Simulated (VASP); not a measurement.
# Ta2O5 (I-42m) in VASP: further runs, part 2 of 2

VASP 6.6.1. The steps go on from the part before.

## 3. Single point, r2SCAN (atoms displaced along a vibrational mode)

File POSCAR:

```
Ta2O5
1.0
   -2.6235558931      2.6235558931      4.7757106043
    2.6235558931     -2.6235558931      4.7757106043
    2.6235558931      2.6235558931     -4.7757106043
Ta O
2 5
Direct
    0.1972472311      0.1972472311      0.0000000000
    0.8027527689      0.8027527689      0.0000000000
    0.0000000000      0.0000000000      0.0000000000
    0.4984813939     -0.0047932386      0.0000000000
   -0.0047932386      0.4984813939      0.0000000000
    0.0047932386      0.0047932386      0.5032746325
    0.5015186061      0.5015186061      0.4967253675
```

File INCAR.step1:

```
PREC     = Accurate       # precision mode
ENCUT    = 520            # plane-wave cutoff, eV
ISMEAR   = 0              # smearing method
SIGMA    = 0.05           # smearing width, eV
LREAL    = False          # projectors in reciprocal space
LASPH    = True           # aspherical terms in the spheres
NELM     = 100            # most SCF steps
NBANDS   = 35             # bands
GGA      = PE             # functional
ALGO     = Normal         # electronic algorithm
EDIFF    = 1E-4           # SCF threshold, eV
LWAVE    = True           # write WAVECAR
LCHARG   = False          # write CHGCAR
```

File INCAR.step2:

```
PREC     = Accurate       # precision mode
ENCUT    = 520            # plane-wave cutoff, eV
EDIFF    = 1E-6           # SCF threshold, eV
ISMEAR   = 0              # smearing method
SIGMA    = 0.05           # smearing width, eV
LREAL    = False          # projectors in reciprocal space
LASPH    = True           # aspherical terms in the spheres
NELM     = 100            # most SCF steps
ALGO     = Normal         # electronic algorithm
ISIF     = 2              # what is computed and relaxed
LWAVE    = False          # write WAVECAR
LCHARG   = True           # write CHGCAR
METAGGA  = R2SCAN         # meta-GGA
LMIXTAU  = True         
LELF     = True           # ELF
LVHAR    = True         
NBANDS   = 35             # bands
ISTART   = 1
```

File KPOINTS:

```
Automatic mesh
0
Gamma
  8 8 8
```

Potentials or basis: VASP PAW PBE potentials, release 64 (Ta_pv, O).

Launch:

```console
cat potpaw_PBE.64/Ta_pv/POTCAR potpaw_PBE.64/O/POTCAR > POTCAR
cp INCAR.step1 INCAR
mpirun -np 1 vasp_std > vasp.out
cp INCAR.step2 INCAR
mpirun -np 1 vasp_std > vasp.out
```

OUTCAR:

```text
PREC = Accurate
   ENCUT = 520
   EDIFF = 1E-6
   ISMEAR = 0
   LREAL = False
   LASPH = True
   NELM = 100
   ISIF = 2
   METAGGA = R2SCAN
   ISTART = 1

 ion  position               nearest neighbor table
   1  0.197  0.197  0.000-   3 1.88   7 1.92   6 1.92   4 1.93   5 1.93
   2  0.803  0.803  0.000-   3 1.88   4 1.92   5 1.92   6 1.93   7 1.93
   3  0.000  0.000  0.000-   1 1.88   2 1.88
   4  0.498  0.995  0.000-   2 1.92   1 1.93
   5  0.995  0.498  0.000-   2 1.92   1 1.93
   6  0.005  0.005  0.503-   1 1.92   2 1.93
   7  0.502  0.502  0.497-   1 1.92   2 1.93

  LATTYP: Found a body centered tetragonal cell.
 ALAT       =     5.2471117862
 C/A-ratio  =     1.8203197488

  Lattice vectors:

 A1 = (  -2.6235558931,   2.6235558931,   4.7757106043)
 A2 = (   2.6235558931,  -2.6235558931,   4.7757106043)
 A3 = (   2.6235558931,   2.6235558931,  -4.7757106043)

Analysis of symmetry for initial positions (statically):
=====================================================================
 Subroutine PRICEL returns:
 Original cell was already a primitive cell.

 Routine SETGRP: Setting up the symmetry group for a
 body centered tetragonal supercell.

 Subroutine GETGRP returns: Found  8 space group operations
 (whereof  8 operations were pure point group operations)
 out of a pool of 16 trial point group operations.

The static configuration has the point symmetry D_2d.

Analysis of symmetry for dynamics (positions and initial velocities):
=====================================================================
 Subroutine PRICEL returns:
 Original cell was already a primitive cell.

 Routine SETGRP: Setting up the symmetry group for a
 body centered tetragonal supercell.

 Subroutine GETGRP returns: Found  8 space group operations
 (whereof  8 operations were pure point group operations)
 out of a pool of 16 trial point group operations.

[... 127 lines left out ...]
   IALGO  =     38    algorithm
   IMIX   =      4    mixing-type and parameters
     AMIX     =   0.40;   BMIX     =  1.00
     AMIX_MAG =   1.60;   BMIX_MAG =  1.00
  volume/ion in A,a.u.               =      18.78       126.76
  Fermi-wavevector in a.u.,A,eV,Ry     =   1.201664  2.270816 19.646765  1.443996
  Thomas-Fermi vector in A             =   2.337467
   LORBIT       =      0    0 simple, 1 ext, 2 COOP (PROOUT), +10 PAW based schemes
   METAGGA = R2SCAN    functional components
   LHFCALC =     F    Hartree Fock is set to
   AEXX    =    0.0000 exact exchange contribution
   IVDW    =     0    specifies the selected vdW correction
   LEPSILON=     F    determine dielectric tensor
   LRPA    =     F    only Hartree local field effects (RPA)
 non-spin polarized calculation
 Gauss-broadening in eV      SIGMA  =   0.05
  energy-cutoff  :      520.00
  volume of cell :      131.49
 maximum number of plane-waves:      3568
 NGX is ok and might be reduce to    48
   NGX = 23   NGY = 23   NGZ = 23

 number of electron      52.0000000 magnetization

 Free energy of the ion-electron system (eV)
  ---------------------------------------------------
  ext. energy  EPLUGINS =         0.00000000
  ---------------------------------------------------
  free energy    TOTEN  =      -147.39730942 eV

  energy without entropy =     -147.39730942  energy(sigma->0) =     -147.39730942

 E-fermi :  -0.1294     XC(G=0):  -8.6159

 val. band max:       -0.4043433058   @ k =   0.0000   0.0000   0.0000
 cond. band min:       1.7193994575   @ k =   0.0000   0.0000   0.0000
 fundamental gap:      2.1237427633
 Fermi energy:        -0.1294277282

 k-point     1 :       0.0000    0.0000    0.0000
  band No.  band energies     occupation
      1     -36.8583      2.00000
      2     -36.7345      2.00000
      3     -36.6059      2.00000
      4     -36.6059      2.00000
      5     -36.4742      2.00000
      6     -36.4742      2.00000
[... 901 lines left out ...]
     34       5.7542      0.00000
     35       6.6221      0.00000

 [... further k-points ...]
[... 5 lines left out ...]
  --------------------------------------------------------------------------------------
  -------------------------------------------------------------------------------------
  Total        0.8931122      0.8931122      0.6470029      0.0000000      0.0000000      0.0000000
  in kB       10.8827329     10.8827329      7.8838464      0.0000000      0.0000000      0.0000000
  external PRESSURE =       9.8831041 kB  Pullay stress =       0.0000000 kB

 VOLUME and BASIS-vectors are now :
 -----------------------------------------------------------------------------
  energy-cutoff  :      520.00
  volume of cell :      131.49
      direct lattice vectors                 reciprocal lattice vectors
    -2.623555893  2.623555893  4.775710604     0.000000000  0.190581036  0.104696461
     2.623555893 -2.623555893  4.775710604     0.190581036  0.000000000  0.104696461
     2.623555893  2.623555893 -4.775710604     0.190581036  0.190581036  0.000000000

 POSITION                                       TOTAL-FORCE (eV/Angst)
 -----------------------------------------------------------------------------------
      0.00000      0.00000      1.88399        -0.000000     -0.000000      0.034352
      0.00000      0.00000      7.66743        -0.000000     -0.000000     -0.034352
      0.00000      0.00000      0.00000        -0.000000     -0.000000     -0.000000
      1.30319     -1.30319      7.13342        -0.012609      0.012609     -0.066904
     -1.30319      1.30319      7.13342         0.012609     -0.012609     -0.066904
      1.32037      1.32037     -2.35771         0.012609      0.012609      0.066904
      1.30319      1.30319      2.41800        -0.012609     -0.012609      0.066904
 -----------------------------------------------------------------------------------
    total drift:                               -0.000002     -0.000002     -0.000001

  FREE ENERGIE OF THE ION-ELECTRON SYSTEM (eV)
  ---------------------------------------------------
  free  energy   TOTEN  =      -147.3973094174 eV

  energy  without entropy=     -147.3973094174  energy(sigma->0) =     -147.39730942
```

OUTCAR.step1:

```text
PREC = Accurate
   ENCUT = 520
   ISMEAR = 0
   LREAL = False
   LASPH = True
[... 1153 lines left out ...]
      1.30319     -1.30319      7.13342        -0.009818      0.009818     -0.077731
     -1.30319      1.30319      7.13342         0.009818     -0.009818     -0.077731
      1.32037      1.32037     -2.35771         0.009818      0.009818      0.077731
      1.30319      1.30319      2.41800        -0.009818     -0.009818      0.077731
 -----------------------------------------------------------------------------------
    total drift:                               -0.000001     -0.000001     -0.000000

  FREE ENERGIE OF THE ION-ELECTRON SYSTEM (eV)
  ---------------------------------------------------
  free  energy   TOTEN  =       -67.5175175741 eV

  energy  without entropy=      -67.5175175741  energy(sigma->0) =      -67.51751757
```

OSZICAR.step1:

```text
N       E                     dE             d eps       ncg     rms          rms(c)
DAV:   1     0.448311483050E+03    0.44831E+03   -0.28005E+04  4210   0.140E+03
DAV:   2    -0.514247325608E+02   -0.49974E+03   -0.48533E+03  5284   0.385E+02
DAV:   3    -0.827971103949E+02   -0.31372E+02   -0.31220E+02  4632   0.993E+01
DAV:   4    -0.832579587091E+02   -0.46085E+00   -0.45954E+00  5305   0.131E+01
DAV:   5    -0.832651773902E+02   -0.72187E-02   -0.72158E-02  4910   0.162E+00    0.525E+01
DAV:   6    -0.679727924490E+02    0.15292E+02   -0.70526E+01  4770   0.525E+01    0.189E+01
DAV:   7    -0.676446626571E+02    0.32813E+00   -0.38780E+00  4747   0.120E+01    0.136E+01
DAV:   8    -0.675280989553E+02    0.11656E+00   -0.53906E-01  5364   0.610E+00    0.314E+00
DAV:   9    -0.675148004713E+02    0.13298E-01   -0.41418E-02  4816   0.164E+00    0.507E-01
DAV:  10    -0.675171966546E+02   -0.23962E-02   -0.15189E-02  4430   0.757E-01    0.172E-01
DAV:  11    -0.675174027827E+02   -0.20613E-03   -0.10673E-03  4994   0.233E-01    0.606E-02
DAV:  12    -0.675175175757E+02   -0.11479E-03   -0.14486E-04  3286   0.869E-02    0.491E-02
DAV:  13    -0.675175175741E+02    0.15862E-08   -0.24587E-05  3346   0.471E-02
   1 F= -.67517518E+02 E0= -.67517518E+02  d E =-.218864E-20
```

It took 43 min on 1 thread of Intel Xeon 8259CL, shared host; peak memory 0.46 GiB.

What came out:

| Quantity | Value |
| --- | --- |
| Free energy | -147.3973 eV |
| Pressure | 1.0 GPa |
| Largest force | 0.069 eV/Å |
| Band gap on the k mesh | 2.12 eV |

Forces in eV/Å, atoms in the order of the input:
```
Ta   0.000  0.000  0.034
Ta   0.000  0.000 -0.034
O    0.000  0.000  0.000
O   -0.013  0.013 -0.067
O    0.013 -0.013 -0.067
O    0.013  0.013  0.067
O   -0.013 -0.013  0.067
```

Stress tensor (GPa, compression positive):
```
1.09 0.00 0.00
0.00 1.09 0.00
0.00 0.00 0.79
```

Caveat: the cell differs from its parent crystal (atoms displaced along a vibrational mode); the PAW data sets were made with another functional, which shifts forces and pressure a little; spin-orbit coupling is left out, which moves the levels of the heavy elements. A k mesh can miss the band edges.
